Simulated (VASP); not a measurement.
# BaTi2Bi2O (Pm) in VASP: single point with PBEsol

Aim: the single point of BaTi2Bi2O with PBEsol.

All numbers are computed with VASP 6.6.1; they aren't measurements. Logs are shortened: lines on timing, memory, paths and dates and some standing lists are left out, and cuts for length are marked.

### 1 The cell of the first run

Symmetry: Pm, No. 6, monoclinic system. The conventional cell has a = 4.115 Å, b = 4.115 Å, c = 8.707 Å, α = 90.00°, β = 90.00°, γ = 90.00°. Within 4.9 Å of Ba (site symmetry m) lie 8 Bi at 3.62 to 3.68 Å and 4 Ba at 4.12 Å and 2 O at 4.35 Å and 8 Ti at 4.82 Å. Ti (site symmetry m) has 2 O at 2.06 Å within 2.7 Å. Within 2.7 Å of Ti (site symmetry m) lie 2 O at 2.06 Å. Within 3.9 Å of Bi (site symmetry m) lie 4 Ti at 2.95 to 3.01 Å and 4 O at 3.59 to 3.65 Å and 4 Ba at 3.62 to 3.68 Å. Bi (site symmetry m) has 4 Ti at 2.98 Å and 4 O at 3.62 Å and 4 Ba at 3.65 Å within 3.9 Å. Within 2.7 Å of O (site symmetry m) lie 4 Ti at 2.06 Å.

### 2 Single point, PBEsol

The input, INCAR:

```
ALGO = Normal
EDIFF = 1E-6
ENCUT = 600
GGA = PS
GGA_COMPAT = F
ISIF = 2
ISMEAR = 1
LASPH = T
LCHARG = F
LREAL = F
LWAVE = F
NBANDS = 44
NELM = 120
PREC = Accurate
SIGMA = 0.05
```

The input, KPOINTS:

```
k-points
0
Gamma
  6 6 3
```

The input, POSCAR:

```
BaTi2Bi2O
1.0
    4.1153140000      0.0000000000      0.0000000000
    0.0000000000      4.1153140000      0.0000000000
    0.0000000000      0.0000000000      8.7072780000
Ba Ti Bi O
1 2 2 1
Direct
    0.5000000000      0.5000000000      0.5000000000
    0.0000000000      0.5000000000      0.0000000000
    0.5000000000      0.0000000000      0.0000000000
    0.0000000000      0.0121497412      0.2475639999
    0.0000000000      0.0000000000      0.7524360001
    0.5000000000      0.5000000000      0.0000000000
```

Potentials or basis: VASP PAW PBE potentials, release 64 (Ba_sv, Ti_sv, Bi_d, O).

Started as:

```bash
$ cat potpaw_PBE.64/Ba_sv/POTCAR potpaw_PBE.64/Ti_sv/POTCAR potpaw_PBE.64/Bi_d/POTCAR potpaw_PBE.64/O/POTCAR > POTCAR
$ mpirun -np 1 vasp_std > vasp.out
```

OUTCAR:

```text
EDIFF = 1E-6
   ENCUT = 600
   GGA = PS
   ISIF = 2
   ISMEAR = 1
   LASPH = T
   LREAL = F
   NELM = 120
   PREC = Accurate

 ion  position               nearest neighbor table
   1  0.500  0.500  0.500-   4 3.62   4 3.62   5 3.65   5 3.65   5 3.65   5 3.65   4 3.68   4 3.68

   2  0.000  0.500  0.000-   6 2.06   6 2.06   3 2.91   3 2.91   3 2.91   3 2.91   4 2.95   5 2.98
                             5 2.98   4 3.01
   3  0.500  0.000  0.000-   6 2.06   6 2.06   2 2.91   2 2.91   2 2.91   2 2.91   5 2.98   5 2.98
                             4 2.98   4 2.98
   4  0.000  0.012  0.248-   2 2.95   3 2.98   3 2.98   2 3.01   1 3.62   1 3.62   1 3.68   1 3.68

   5  0.000  0.000  0.752-   2 2.98   3 2.98   2 2.98   3 2.98   1 3.65   1 3.65   1 3.65   1 3.65

   6  0.500  0.500  0.000-   2 2.06   3 2.06   3 2.06   2 2.06

  LATTYP: Found a simple tetragonal cell.
 ALAT       =     4.1153140000
 C/A-ratio  =     2.1158234827

  Lattice vectors:

 A1 = (   4.1153140000,   0.0000000000,   0.0000000000)
 A2 = (   0.0000000000,   4.1153140000,   0.0000000000)
 A3 = (   0.0000000000,   0.0000000000,   8.7072780000)

Analysis of symmetry for initial positions (statically):
=====================================================================
 Subroutine PRICEL returns:
 Original cell was already a primitive cell.

 Routine SETGRP: Setting up the symmetry group for a
 simple tetragonal supercell.

 Subroutine GETGRP returns: Found  2 space group operations
 (whereof  2 operations were pure point group operations)
 out of a pool of 16 trial point group operations.

The static configuration has the point symmetry C_1h.

Analysis of symmetry for dynamics (positions and initial velocities):
=====================================================================
 Subroutine PRICEL returns:
 Original cell was already a primitive cell.

 Routine SETGRP: Setting up the symmetry group for a
 simple tetragonal supercell.

 Subroutine GETGRP returns: Found  2 space group operations
 (whereof  2 operations were pure point group operations)
 out of a pool of 16 trial point group operations.

The dynamic configuration has the point symmetry C_1h.

 Subroutine INISYM returns: Found  2 space group operations
 (whereof  2 operations are pure point group operations),
 and found     1 'primitive' translations

----------------------------------------------------------------------------------------

                                     Primitive cell

  volume of cell :     147.4648

  direct lattice vectors                    reciprocal lattice vectors
     4.115314000  0.000000000  0.000000000     0.242994824  0.000000000  0.000000000
     0.000000000  4.115314000  0.000000000     0.000000000  0.242994824  0.000000000
     0.000000000  0.000000000  8.707278000     0.000000000  0.000000000  0.114846454

  length of vectors
     4.115314000  4.115314000  8.707278000     0.242994824  0.242994824  0.114846454

  position of ions in fractional coordinates (direct lattice)
     0.500000000  0.500000000  0.500000000
     0.000000000  0.500000000  0.000000000
     0.500000000  0.000000000  0.000000000
     0.000000000  0.012149741  0.247564000
     0.000000000  0.000000000  0.752436000
     0.500000000  0.500000000  0.000000000

  ion indices of the primitive-cell ions
   primitive index   ion index
                 1           1
                 2           2
                 3           3
                 4           4
                 5           5
                 6           6

----------------------------------------------------------------------------------------

 KPOINTS: k-points

Automatic generation of k-mesh.
 Grid dimensions read from file:
 generate k-points for:    6    6    3

 Generating k-lattice:

  Cartesian coordinates                     Fractional coordinates (reciprocal lattice)
     0.040499137  0.000000000  0.000000000     0.166666667  0.000000000  0.000000000
     0.000000000  0.040499137  0.000000000     0.000000000  0.166666667  0.000000000
     0.000000000  0.000000000  0.038282151     0.000000000  0.000000000  0.333333333

  Length of vectors
     0.040499137  0.040499137  0.038282151

  Shift w.r.t. Gamma in fractional coordinates (k-lattice)
     0.000000000  0.000000000  0.000000000

 Subroutine IBZKPT returns following result:
 ===========================================

 Found     40 irreducible k-points:

 Following reciprocal coordinates:
            Coordinates               Weight
  0.000000  0.000000  0.000000      1.000000
  0.166667  0.000000  0.000000      2.000000
  0.000000  0.166667  0.000000      2.000000
  0.333333  0.000000  0.000000      2.000000
  0.000000  0.333333  0.000000      2.000000
  0.500000  0.000000  0.000000      1.000000
[... 16 lines left out ...]
  0.000000 -0.333333  0.333333      2.000000
  0.500000  0.000000  0.333333      2.000000
 [... further k-points ...]
   k-points           NKPTS =     40   k-points in BZ     NKDIM =     40   number of bands    NBANDS=     44
   number of dos      NEDOS =    301   number of ions     NIONS =      6
   total plane-waves  NPLWV =  90720
   dimension x,y,z NGX =    36 NGY =   36 NGZ =   70
   dimension x,y,z NGXF=    72 NGYF=   72 NGZF=  140
   ions per type =               1   2   2   1
   NGX,Y,Z   is equivalent  to a cutoff of  14.54, 14.54, 13.36 a.u.
   NGXF,Y,Z  is equivalent  to a cutoff of  29.09, 29.09, 26.73 a.u.
 SYSTEM =  unknown system
   PREC   = accura    normal or accurate (medium, high low for compatibility)
   ISTART =      0    job   : 0-new  1-cont  2-samecut
   ICHARG =      2    charge: 1-file 2-atom 10-const
   ISPIN  =      1    spin polarized calculation?
   LNONCOLLINEAR =      F non collinear calculations
   LSORBIT =      F    spin-orbit coupling
   LASPH  =      T    aspherical Exc in radial PAW
   ENCUT  =  600.0 eV  44.10 Ry    6.64 a.u.   8.22  8.22 17.39*2*pi/ulx,y,z
   NELM   =    120;   NELMIN=  2; NELMDL= -5     # of ELM steps
   EDIFF  = 0.1E-05   stopping-criterion for ELM
   LREAL  =      F    real-space projection
   EDIFFG = 0.1E-04   stopping-criterion for IOM
   NSW    =      0    number of steps for IOM
   IBRION =     -1    ionic relax: 0-MD 1-quasi-New 2-CG
   NFREE  =      0    steps in history (QN), initial steepest desc. (CG)
   ISIF   =      2    stress and relaxation
   ISYM   =      2    0-nonsym 1-usesym 2-fastsym
   POTIM  = 0.5000    time-step for ionic-motion
   TEBEG  =    0.0;   TEEND  =   0.0 temperature during run
   PSTRESS=    0.0 pullay stress
   NELECT =      70.0000    total number of electrons
   NUPDOWN=      -1.0000    fix difference up-down
   EMIN   =  10.00;   EMAX   =-10.00  energy-range for DOS
   EFERMI =   0.00;   METHOD = LEGACY
   ISMEAR =     1;   SIGMA  =   0.05  broadening in eV -4-tet -1-fermi 0-gaus
   EFERMI_NEDOS =   21; number of points for ismear=-14 and -15
   IALGO  =     38    algorithm
   IMIX   =      4    mixing-type and parameters
     AMIX     =   0.40;   BMIX     =  1.00
     AMIX_MAG =   1.60;   BMIX_MAG =  1.00
  volume/ion in A,a.u.               =      24.58       165.86
  Fermi-wavevector in a.u.,A,eV,Ry     =   1.277060  2.413294 22.189509  1.630883
  Thomas-Fermi vector in A             =   2.409681
   LORBIT       =      0    0 simple, 1 ext, 2 COOP (PROOUT), +10 PAW based schemes
   GGA     = PS    functional components
   LHFCALC =     F    Hartree Fock is set to
   AEXX    =    0.0000 exact exchange contribution
   IVDW    =     0    specifies the selected vdW correction
   LEPSILON=     F    determine dielectric tensor
   LRPA    =     F    only Hartree local field effects (RPA)
 non-spin polarized calculation
 Methfessel and Paxton  Order N= 1 SIGMA  =   0.05
  energy-cutoff  :      600.00
  volume of cell :      147.46
 maximum number of plane-waves:      4943
 NGX is ok and might be reduce to    36
   NGX = 17   NGY = 17   NGZ = 35

 number of electron      69.9999995 magnetization

 Free energy of the ion-electron system (eV)
  ---------------------------------------------------
  ext. energy  EPLUGINS =         0.00000000
  ---------------------------------------------------
  free energy    TOTEN  =       -40.30289335 eV

  energy without entropy =      -40.30174011  energy(sigma->0) =      -40.30250894

 E-fermi :   6.4262     XC(G=0): -10.2166

 val. band max:        6.4229864566   @ k =  -0.3333   0.5000   0.3333
 cond. band min:       6.4307470760   @ k =  -0.3333   0.5000   0.0000
 fundamental gap:      0.0077606194
 Fermi energy:         6.4262329743

 k-point     1 :       0.0000    0.0000    0.0000
  band No.  band energies     occupation
      1     -50.8377      2.00000
      2     -50.7500      2.00000
      3     -27.3657      2.00000
      4     -27.3651      2.00000
      5     -27.3527      2.00000
      6     -27.2692      2.00000
[... 36 lines left out ...]
     43       8.2083      0.00000
     44       8.4819      0.00000

 k-point     2 :       0.1667    0.0000    0.0000
  band No.  band energies     occupation
      1     -50.8317      2.00000
      2     -50.7558      2.00000
      3     -27.3635      2.00000
      4     -27.3521      2.00000
      5     -27.3466      2.00000
      6     -27.2746      2.00000
[... 36 lines left out ...]
     43       8.3514      0.00000
     44       8.4738      0.00000

 k-point     3 :       0.0000    0.1667    0.0000
  band No.  band energies     occupation
      1     -50.8317      2.00000
      2     -50.7558      2.00000
      3     -27.3641      2.00000
      4     -27.3513      2.00000
      5     -27.3468      2.00000
      6     -27.2746      2.00000
[... 976 lines left out ...]
     43       8.3914      0.00000
     44       8.6521      0.00000

 k-point    24 :       0.5000    0.0000    0.3333
  band No.  band energies     occupation
      1     -50.7940      2.00000
      2     -50.7928      2.00000
      3     -27.3570      2.00000
      4     -27.3113      2.00000
      5     -27.3092      2.00000
      6     -27.3036      2.00000
[... 36 lines left out ...]
     43       8.3953      0.00000
     44       8.5977      0.00000

 [... further k-points ...]

------------------------ aborting loop because EDIFF is reached ----------------------------------------

  FORCE on cell =-STRESS in cart. coord.  units (eV):
  Direction    XX          YY          ZZ          XY          YZ          ZX
  --------------------------------------------------------------------------------------
  -------------------------------------------------------------------------------------
  Total       -3.4682698     -3.4907945     -2.9423124      0.0000000     -0.2502878      0.0000000
  in kB      -37.6820995    -37.9268266    -31.9676711      0.0000000     -2.7193301      0.0000000
  external PRESSURE =     -35.8588657 kB  Pullay stress =       0.0000000 kB

 VOLUME and BASIS-vectors are now :
 -----------------------------------------------------------------------------
  energy-cutoff  :      600.00
  volume of cell :      147.46
      direct lattice vectors                 reciprocal lattice vectors
     4.115314000  0.000000000  0.000000000     0.242994824  0.000000000  0.000000000
     0.000000000  4.115314000  0.000000000     0.000000000  0.242994824  0.000000000
     0.000000000  0.000000000  8.707278000     0.000000000  0.000000000  0.114846454

 POSITION                                       TOTAL-FORCE (eV/Angst)
 -----------------------------------------------------------------------------------
      2.05766      2.05766      4.35364         0.000000      0.026506      0.001499
      0.00000      2.05766      0.00000         0.000000      0.024791     -0.008804
      2.05766      0.00000      0.00000         0.000000      0.004850     -0.000523
      0.00000      0.05000      2.15561         0.000000     -0.146583     -0.219281
      0.00000      0.00000      6.55167         0.000000      0.030458      0.226336
      2.05766      2.05766      0.00000         0.000000      0.059978      0.000773
 -----------------------------------------------------------------------------------
    total drift:                                0.000000     -0.000082      0.000038

  FREE ENERGIE OF THE ION-ELECTRON SYSTEM (eV)
  ---------------------------------------------------
  free  energy   TOTEN  =       -40.3028933548 eV

  energy  without entropy=      -40.3017401054  energy(sigma->0) =      -40.30250894
```

Wall time 12 min (1 thread of Oxide Virtual Turin-like, shared host); peak memory 0.46 GiB.

What came out:

| Quantity | Value |
| --- | --- |
| Free energy | -40.3029 eV |
| Pressure | -3.6 GPa |
| Largest force | 0.264 eV/Å |
| Band gap on the k mesh | zero (bands 35 and 36 overlap by 0.54 eV) |

Forces in eV/Å, atoms in the order of the input:
```
Ba   0.000  0.027  0.001
Ti   0.000  0.025 -0.009
Ti   0.000  0.005 -0.001
Bi   0.000 -0.147 -0.219
Bi   0.000  0.030  0.226
O    0.000  0.060  0.001
```

Levels at points of the mesh, in eV from the Fermi level:
| k point | band 33 | band 34 | band 35 | band 36 | band 37 | band 38 |
| --- | --- | --- | --- | --- | --- | --- |
| (0.00, 0.00, 0.00) | -1.23 | -0.41 | -0.03 | 0.32 | 0.33 | 0.81 |
| (0.50, 0.00, 0.00) | -0.90 | -0.89 | 0.11 | 0.19 | 0.29 | 0.84 |
| (0.00, 0.50, 0.00) | -0.90 | -0.90 | 0.11 | 0.19 | 0.29 | 0.84 |
| (0.50, 0.50, 0.00) | -2.93 | -1.88 | -0.10 | -0.10 | 1.46 | 1.54 |

Caveat: the cell stands under tension; the PAW data sets were made with another functional, which shifts forces and pressure a little; spin-orbit coupling is left out, which moves the levels of the heavy elements.
